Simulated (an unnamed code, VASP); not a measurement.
# NiSe (Sederholmite) in two plane-wave programs

One calculation is typed for both programs; each brings its own data sets and cutoff. How far apart do they land? The cell is taken from a series of VASP runs on this material, whose earlier steps may have relaxed, scaled or displaced it; both programs get it as it stands.

Method: plane waves, with VASP 6.6.1 beside it; relaxation of cell and atoms at LDA, DFT+U, in the unnamed code.

## Step 1: Starting point

Symmetry: P6_3/mmc, No. 194, hexagonal system. The conventional cell has a = 3.598 Å, b = 3.598 Å, c = 5.303 Å, α = 90.00°, β = 90.00°, γ = 120.00°. Se has 6 Ni at 2.46 Å nearest. Ni has 6 Se at 2.46 Å and 2 Ni at 2.65 Å nearest. Farther neighbours and most contacts between anions are not listed.

Structure file:

```cif
data_structure
_symmetry_space_group_name_H-M 'P6_3/mmc'
_symmetry_Int_Tables_number 194
_cell_length_a 3.5975
_cell_length_b 3.5975
_cell_length_c 5.3028
_cell_angle_alpha 90.000
_cell_angle_beta 90.000
_cell_angle_gamma 120.000
_cell_volume 59.43
loop_
_atom_site_label
_atom_site_type_symbol
_atom_site_symmetry_multiplicity
_atom_site_Wyckoff_symbol
_atom_site_fract_x
_atom_site_fract_y
_atom_site_fract_z
_atom_site_occupancy
Se1 Se 2 c 0.66667 0.33333 0.75000 1
Ni1 Ni 2 a 0.00000 0.00000 0.50000 1
```

## Step 2: unnamed code: relaxation of cell and atoms, LDA, DFT+U

The unnamed code runs on its default PAW (the set named soft_2) files.

The relaxed volume is the usual yardstick between codes: its relative difference is about their pressure difference at one cell divided by the bulk modulus.

Contents of input.yaml:

```yaml
crystal:
  lattice:
    - [3.5975257383, 0.0, 0.0]
    - [-1.7987628692, 3.1155486802, 0.0]
    - [0.0, 0.0, 5.3027573964]
  atoms:
    - { symbol: Se, position: [0.6666666667, 0.3333333333, 0.75] }
    - { symbol: Se, position: [0.3333333333, 0.6666666667, 0.25] }
    - { symbol: Ni, position: [0.0, 0.0, 0.5], spin: 1.0 }
    - { symbol: Ni, position: [0.0, 0.0, 0.0], spin: -1.0 }
hamiltonian:
  xc: lda
  pseudopotentials: { kind: paw }
  hubbard: { sites: [{ species: Ni, l: d, u_eff: 6.2 }] }
magnetization:
  spin_polarized: true
kpoints:
  mp_grid: { grid: [12, 12, 6] }
scf:
  occupations: { method: gaussian, width: 0.05 }
relax:
  f_tol: 0.01
  max_steps: 60
  cell: { stress_tol: 0.05 }
output:
  forces: true
  stress: true
  write_density: true
  write_potential: true
  elf: true
  volumetric_format: npy
```

Command:

```console
dft run input.yaml --threads 4 --pin off --max-ram 9216MiB --backend cpu --events-out ev --progress --plain --runs-dir out
```

Numbers of over 12 decimals in the logs are rounded to 6 here.

The program printed:

```text
Se: projections on atomic orbitals take those of the free atom [Ar] 3d10 4s2 4p4, of charge +0.00 (hamiltonian.pseudopotentials.projection_atoms); the dataset's partial waves leave at most 2.3e-6 of an orbital's norm unspanned inside its sphere
Ni: projections on atomic orbitals take those of the free atom [Ne] 3s2 3p6 3d8 4s2, of charge +0.00 (hamiltonian.pseudopotentials.projection_atoms); the dataset's partial waves leave at most 1.6e-6 of an orbital's norm unspanned inside its sphere
Engine: dft, aarch64-unknown-linux-gnu
Pseudopotentials: kind: paw
Pseudopotential: Se, paw, valence charge 16, recommended cutoff 420 eV (normal), Se.paw
Pseudopotential: Ni, paw, valence charge 18, recommended cutoff 420 eV (normal), Ni.paw
Functional definition: SPW92
  exchange = slater_x
  correlation = pw_c
Crystal: 4 atoms, lattice volume = 59.435 Å³
Basis set: ecut = 420 eV, 1145 PW (Γ)
Bands: 42, of which v1, the nominal top of the filled ones, is band 34 counted from 1 (33 counted from 0)
Symmetry: 12 space group operations
Space group: P-3m1 (ITA 164), of the structure as read, at distance tolerance 3.9e-5 Å
Magnetic group: BNS 194.269 (UNI 1499), of the structure as read, at distance tolerance 3.9e-5 Å
k-points: 100 of 864
Non-local potential: Se, projectors of the file, l = 0: 2, l = 1: 2, l = 2: 3, l = 3: 1
Non-local potential: Ni, projectors of the file, l = 0: 3, l = 1: 2, l = 2: 3, l = 3: 1
PAW form: soft (Blöchl's): semilocal exchange-correlation on the pseudo side does not see the compensation charge
PAW frozen core: Se, regenerated for the run's functional, and the local potential with it (the file was generated under x = pbe(κ = 0.804, μ = 0.219515), c = pbe(β = 0.066725))
PAW frozen core: Ni, regenerated for the run's functional, and the local potential with it (the file was generated under x = pbe(κ = 0.804, μ = 0.219515), c = pbe(β = 0.066725))
PAW one-centre angular grid: Se, 590 points (default); XC on 64 Gauss nodes
PAW one-centre angular grid: Ni, 590 points (default); XC on 64 Gauss nodes
Initial density: superposition of atomic densities (chi_scale 0.1, normalization cell)
Starting moments: Σ|m| = 2 μB on 2 of 4 sites
Starting magnetic order: altermagnet, g-wave, bulk spin-momentum locking; spin-degenerate planes through Γ normal to [0 0 1], [1 -1 0], [1 2 0], [2 1 0] of the run's lattice
Initial wavefunctions: pseudopotential atomic-orbital guess
Functional: x = slater, c = lda
SCF iter   1: F=—  HF=-22311.399994 eV  |F-HF|=—  |Δ(HF+E_count)|=         —  Δρ=1.25e-1 (↑1.25e-1 ↓1.25e-1)  dr2=2.42e1  dr2_m=2.15e0  M=-0.000 μB ∫|m|=0.557 μB  β_m=0.30  ethr=3.10e-3  ⟨swp⟩=5.4  Hψ=28660  notcnv=0  defer=16
preconditioner: auto → Kerker (q_TF=auto, 2.790 Å⁻¹)  [metal: Δε(μ)=0.009 eV  Ē_g=11.346 eV  σ=0.050 eV  W_gap=0.10  n_scr=22 (ndim 8)  ℏωp=27.2 eV  f_vac=0.000  D(μ)=2.20/eV (n_scr^D=22)]
spin=Collinear: Kerker preconditioning applied to the charge; magnetization (m = ρ↑ − ρ↓) channel mixes plain (no charge-response kernel on spin).
SCF iter   2: F=—  HF=-22309.284860 eV  |F-HF|=—  |Δ(HF+E_count)|=    2.12e0  Δρ=3.46e-2 (↑3.46e-2 ↓3.46e-2)  dr2=1.62e0  dr2_m=4.07e-1  M=-0.000 μB ∫|m|=0.951 μB  β_m=0.30  ethr=3.10e-3  ⟨swp⟩=3.1  Hψ=18835  notcnv=0  defer=592
SCF iter   3: F=—  HF=-22309.160637 eV  |F-HF|=—  |Δ(HF+E_count)|=   1.24e-1  Δρ=2.80e-2 (↑2.80e-2 ↓2.80e-2)  dr2=1.33e0  dr2_m=2.44e-1  M=-0.000 μB ∫|m|=0.911 μB  β_m=0.30  ethr=2.39e-3  ⟨swp⟩=2.0  Hψ=10978  notcnv=0  defer=586
SCF iter   4: F=—  HF=-22308.984294 eV  |F-HF|=—  |Δ(HF+E_count)|=   1.76e-1  Δρ=2.84e-2 (↑2.83e-2 ↓2.84e-2)  dr2=1.34e0  dr2_m=3.74e-2  M=0.000 μB ∫|m|=1.305 μB  β_m=1.00  ethr=1.95e-3  ⟨swp⟩=3.0  Hψ=12576  notcnv=0  defer=582
SCF iter   5: F=—  HF=-22309.038275 eV  |F-HF|=—  |Δ(HF+E_count)|=   5.40e-2  Δρ=8.85e-3 (↑8.85e-3 ↓8.82e-3)  dr2=1.38e-1  dr2_m=3.27e-4  M=-0.000 μB ∫|m|=1.310 μB  β_m=0.30  ethr=1.95e-3  ⟨swp⟩=2.1  Hψ=11026  notcnv=0  defer=562
SCF iter   6: F=—  HF=-22309.076969 eV  |F-HF|=—  |Δ(HF+E_count)|=   3.87e-2  Δρ=1.15e-2 (↑1.15e-2 ↓1.12e-2)  dr2=1.84e-1  dr2_m=4.88e-3  M=0.002 μB ∫|m|=1.247 μB  β_m=0.30  ethr=2.03e-4  ⟨swp⟩=3.0  Hψ=12941  notcnv=0  defer=562
SCF iter   7: F=—  HF=-22309.135603 eV  |F-HF|=—  |Δ(HF+E_count)|=   5.86e-2  Δρ=4.78e-3 (↑4.78e-3 ↓4.39e-3)  dr2=6.95e-3  dr2_m=1.00e-2  M=-0.001 μB ∫|m|=1.383 μB  β_m=1.00  ethr=2.03e-4  ⟨swp⟩=2.4  Hψ=11148  notcnv=0  defer=562
SCF iter   8: F=—  HF=-22309.170982 eV  |F-HF|=—  |Δ(HF+E_count)|=   3.54e-2  Δρ=4.11e-3 (↑4.11e-3 ↓3.95e-3)  dr2=2.26e-2  dr2_m=7.47e-4  M=0.004 μB ∫|m|=1.409 μB  β_m=1.00  ethr=1.02e-5  ⟨swp⟩=2.0  Hψ=12143  notcnv=0  defer=562
SCF iter   9: F=—  HF=-22309.197924 eV  |F-HF|=—  |Δ(HF+E_count)|=   2.69e-2  Δρ=4.13e-3 (↑4.13e-3 ↓3.85e-3)  dr2=5.46e-3  dr2_m=6.40e-3  M=-0.000 μB ∫|m|=1.481 μB  β_m=1.00  ethr=1.02e-5  ⟨swp⟩=2.0  Hψ=9695  notcnv=0  defer=562
SCF iter  10: F=—  HF=-22309.218017 eV  |F-HF|=—  |Δ(HF+E_count)|=   2.01e-2  Δρ=5.02e-3 (↑5.02e-3 ↓5.01e-3)  dr2=7.24e-3  dr2_m=1.19e-2  M=0.001 μB ∫|m|=1.581 μB  β_m=1.00  ethr=8.02e-6  ⟨swp⟩=1.7  Hψ=8660  notcnv=0  defer=562
[...]
k-point 1 ↑: bands = [... 30 lower, 11.5398, 13.0526, 13.1418, 13.4335, 15.2955, 15.4696, 17.1723, 17.8311, ... 4 higher]
  k-point 2 ↑: bands = [... 30 lower, 11.1685, 12.1110, 13.4700, 13.6567, 15.2325, 15.3754, 17.8262, 18.5928, ... 4 higher]
  k-point 241 ↓: bands = [... 30 lower, 10.4080, 11.4511, 12.3359, 13.1056, 13.7145, 15.5320, 17.4515, 17.5524, ... 4 higher]
Occupation matrices written to <dir>
--- The result so far, ahead of a search for a lower minimum behind the relaxation; the run's own can be another ---
--- Relaxed structure (12 steps of the walk, 12 accepted, 2 SCFs on fresh bases) ---
  F+E_penalty+E_count = -22309.42895683 eV   max|allowed force component| = 2.017e-4 eV/Å   (the final SCF, on the basis selected at the relaxed cell)
  cell:  # Å, volume = 61.2771 Å³
    - [3.653932, 7.3336196677196695e-6, 0.020559]
    - [-1.826960, 3.164387, -1.734723475976807e-18]
    - [0.030304, 0.017496, 5.299882]
  atoms:
    - { symbol: Se, position: [0.667320, 0.333660, 0.751136] }
    - { symbol: Se, position: [0.332680, 0.666340, 0.248864] }
    - { symbol: Ni, position: [8.673617379884035e-19, 4.336808689942018e-19, 0.500000] }
    - { symbol: Ni, position: [0, 0, 0] }
--- Search for a lower minimum behind the relaxation: the rows below count on from the relaxation's ---
iter 1 solved again at ethr=5.78e-8 eV; its pass at ethr=3.10e-3 eV (dr2=3.93e-5 eV) is discarded
SCF iter   1: F=—  HF=-22309.428957 eV  |F-HF|=—  |Δ(HF+E_count)|=         —  Δρ=2.29e-7 (↑2.29e-7 ↓1.50e-7)  dr2=3.68e-11  dr2_m=5.93e-12  M=-0.090 μB ∫|m|=2.419 μB  β_m=0.30  ethr=5.78e-8  ⟨swp⟩=3.0  Hψ=129081  notcnv=0
eigensolver tolerance schedule: the retry pair's looser diagonalisation over-reported the residual by 1067743.41 of it (diagonalisation noise at an unbounded share of the residual, at the tolerance the schedule requests for it); recorded, not acted on — ethr = c·dr2/N_el stays at c = 1.0e-1
spin=Collinear: Kerker preconditioning applied to the charge; magnetization (m = ρ↑ − ρ↓) channel mixes plain (no charge-response kernel on spin).
SCF iter   2: F=-22309.428957 eV  HF=-22309.428957 eV  |F-HF|=3.64e-12  |Δ(HF+E_count)|=   1.08e-8  Δρ=8.54e-8 (↑8.36e-8 ↓8.54e-8)  dr2=3.87e-12  dr2_m=1.45e-12  M=-0.090 μB ∫|m|=2.419 μB  ethr=1.00e-12  ⟨swp⟩=4.7  Hψ=70956  notcnv=0
SCF 1 converged in 2 iterations: F = -22309.428957 eV  dr2 = 3.87e-12
a single-point calculation of the run's input, under the relaxation's own `scf.mixing.negative_modes` where the relaxation goes by `scf.lower_state_search: light` itself or types `scf.max_iter`, was made at the relaxed geometry, from the density of the relaxation's final state, in 2 SCF iterations in all. It converged +0.0 meV from the relaxation's final energy, with moments (-0.01, -0.01, 1.02, -1.08 Bohr magnetons, atom by atom), which does not count as lower, and the relaxation's result stands. No further magnetic order was relaxed to its end, and one can end lower (see `relax.adjacent_minimum`). [rest of the remark cut]
SCF converged after 18 iterations
Magnetization: -0.0896 μB (33.9552 up, 34.0448 down)
Absolute magnetization: 2.4233 μB (∫|ρ↑−ρ↓|, with the PAW one-centre terms)
Spin contamination: 1.2679 ħ² per cell (⟨S²⟩ above its minimum at these occupations)
Per-site moments (μB) at R_I (Å): [(-0.0095681, 1.020974), (-0.0095681, 1.020974), (1.018880, 1.025541), (-1.075364, 1.020974)]
Free energy (F): -22309.428957 eV
Harris-Foulkes:  -22309.428957 eV  (|F-HF|=1.82e-11)
Internal energy: -22309.428095 eV  (E = F + TS)
E sigma→0 (E₀):  -22309.428526 eV
Entropy (-TS):   -0.000861 eV (-0.215 meV/atom)
Fermi energy:    13.794443 eV
--- Per-component energies (eV) ---
  E_band       = -1363.069805
  E_kinetic    = 808.296325
  E_local      = -12106.797517  (includes V_loc(G=0)·N_el)
  E_nonlocal   = 120.369187
  E_hartree    = 5463.358898
  E_xc         = -375.761371
  E_vxc        = -415.227346  (∫ρ·V_xc dr)
  E_hubbard    = 3.841312  (on-site DFT+U / exact-exchange correction)
  E_vhub       = -46.715409  (the Hubbard potential's part of the band-sum identity)
  E_paw        = -6794.947155  (= ΣΔE_a)
  E_vpaw       = -649.712518  (= ΣTr[D̂ρ^β])
  E_aug_tail   = -0.000299  (compensation charges beyond the density's cutoff)
  E_ewald      = -9433.090440
  E_core_change = 5.302965  (= ΣΔE_core)
  E_smearing   = -0.000861  (= −TS)
  E_closure    = 0.000000  (closes the sum)
  Σ components = -22309.428957   (vs F -22309.428957, Δ=0.00e0)
--- Forces (eV/Å), atoms counted from 1 ---
  atom   1  Se     0.00007930     0.00004578    -0.00020175
  atom   2  Se    -0.00007930    -0.00004578     0.00020175
  atom   3  Ni    -0.00000000     0.00000000     0.00000000
  atom   4  Ni     0.00000000     0.00000000     0.00000000
  max |Σ_I F_I| component: 2.71e-20 eV/Å
--- Stress (GPa, compression-positive) ---
       -0.012088       0.000021      -0.001898
        0.000021      -0.012112      -0.001096
       -0.001897      -0.001095      -0.007186
  P = ⅓ Tr σ = -0.0105 GPa (-0.105 kbar)
--- Band table (eV; the first three rows and the last of 484) ---
  k-point 0 ↑: bands = [... 30 lower, 11.8295, 12.7924, 12.8019, 14.1869, 15.3202, 15.5052, 16.9110, 17.2283, ... 4 higher]
  k-point 1 ↑: bands = [... 30 lower, 11.5398, 13.0526, 13.1418, 13.4335, 15.2955, 15.4696, 17.1723, 17.8311, ... 4 higher]
  k-point 2 ↑: bands = [... 30 lower, 11.1685, 12.1110, 13.4700, 13.6567, 15.2325, 15.3754, 17.8262, 18.5928, ... 4 higher]
  k-point 241 ↓: bands = [... 30 lower, 10.4080, 11.4511, 12.3359, 13.1056, 13.7145, 15.5320, 17.4515, 17.5524, ... 4 higher]
--- Relaxed structure (12 steps of the walk, 12 accepted, 2 SCFs on fresh bases) ---
  F+E_penalty+E_count = -22309.42895683 eV   max|allowed force component| = 2.017e-4 eV/Å   (the final SCF, on the basis selected at the relaxed cell)
  cell:  # Å, volume = 61.2771 Å³
    - [3.653932, 7.3336196677196695e-6, 0.020559]
    - [-1.826960, 3.164387, -1.734723475976807e-18]
    - [0.030304, 0.017496, 5.299882]
  atoms:
    - { symbol: Se, position: [0.667320, 0.333660, 0.751136] }
    - { symbol: Se, position: [0.332680, 0.666340, 0.248864] }
    - { symbol: Ni, position: [8.673617379884035e-19, 4.336808689942018e-19, 0.500000] }
    - { symbol: Ni, position: [0, 0, 0] }
```

It took 11 min on 4 threads of Arm Neoverse V1, shared host; peak memory 3.7 GiB.

[end of part 1 of 2]

[Lines on the potential files, build, host, timing and source positions are cut from VASP's logs without a mark.]

[Logs are printed without paths, hosts, clocks, repeated set-up lines and the standing remarks that a program may print on its own settings, such as how far it seeks lower states.]

[Hosts, paths, dates, database ids (printed as entryN), source tags and the programs' standing remarks are cut or masked in the printed files.]
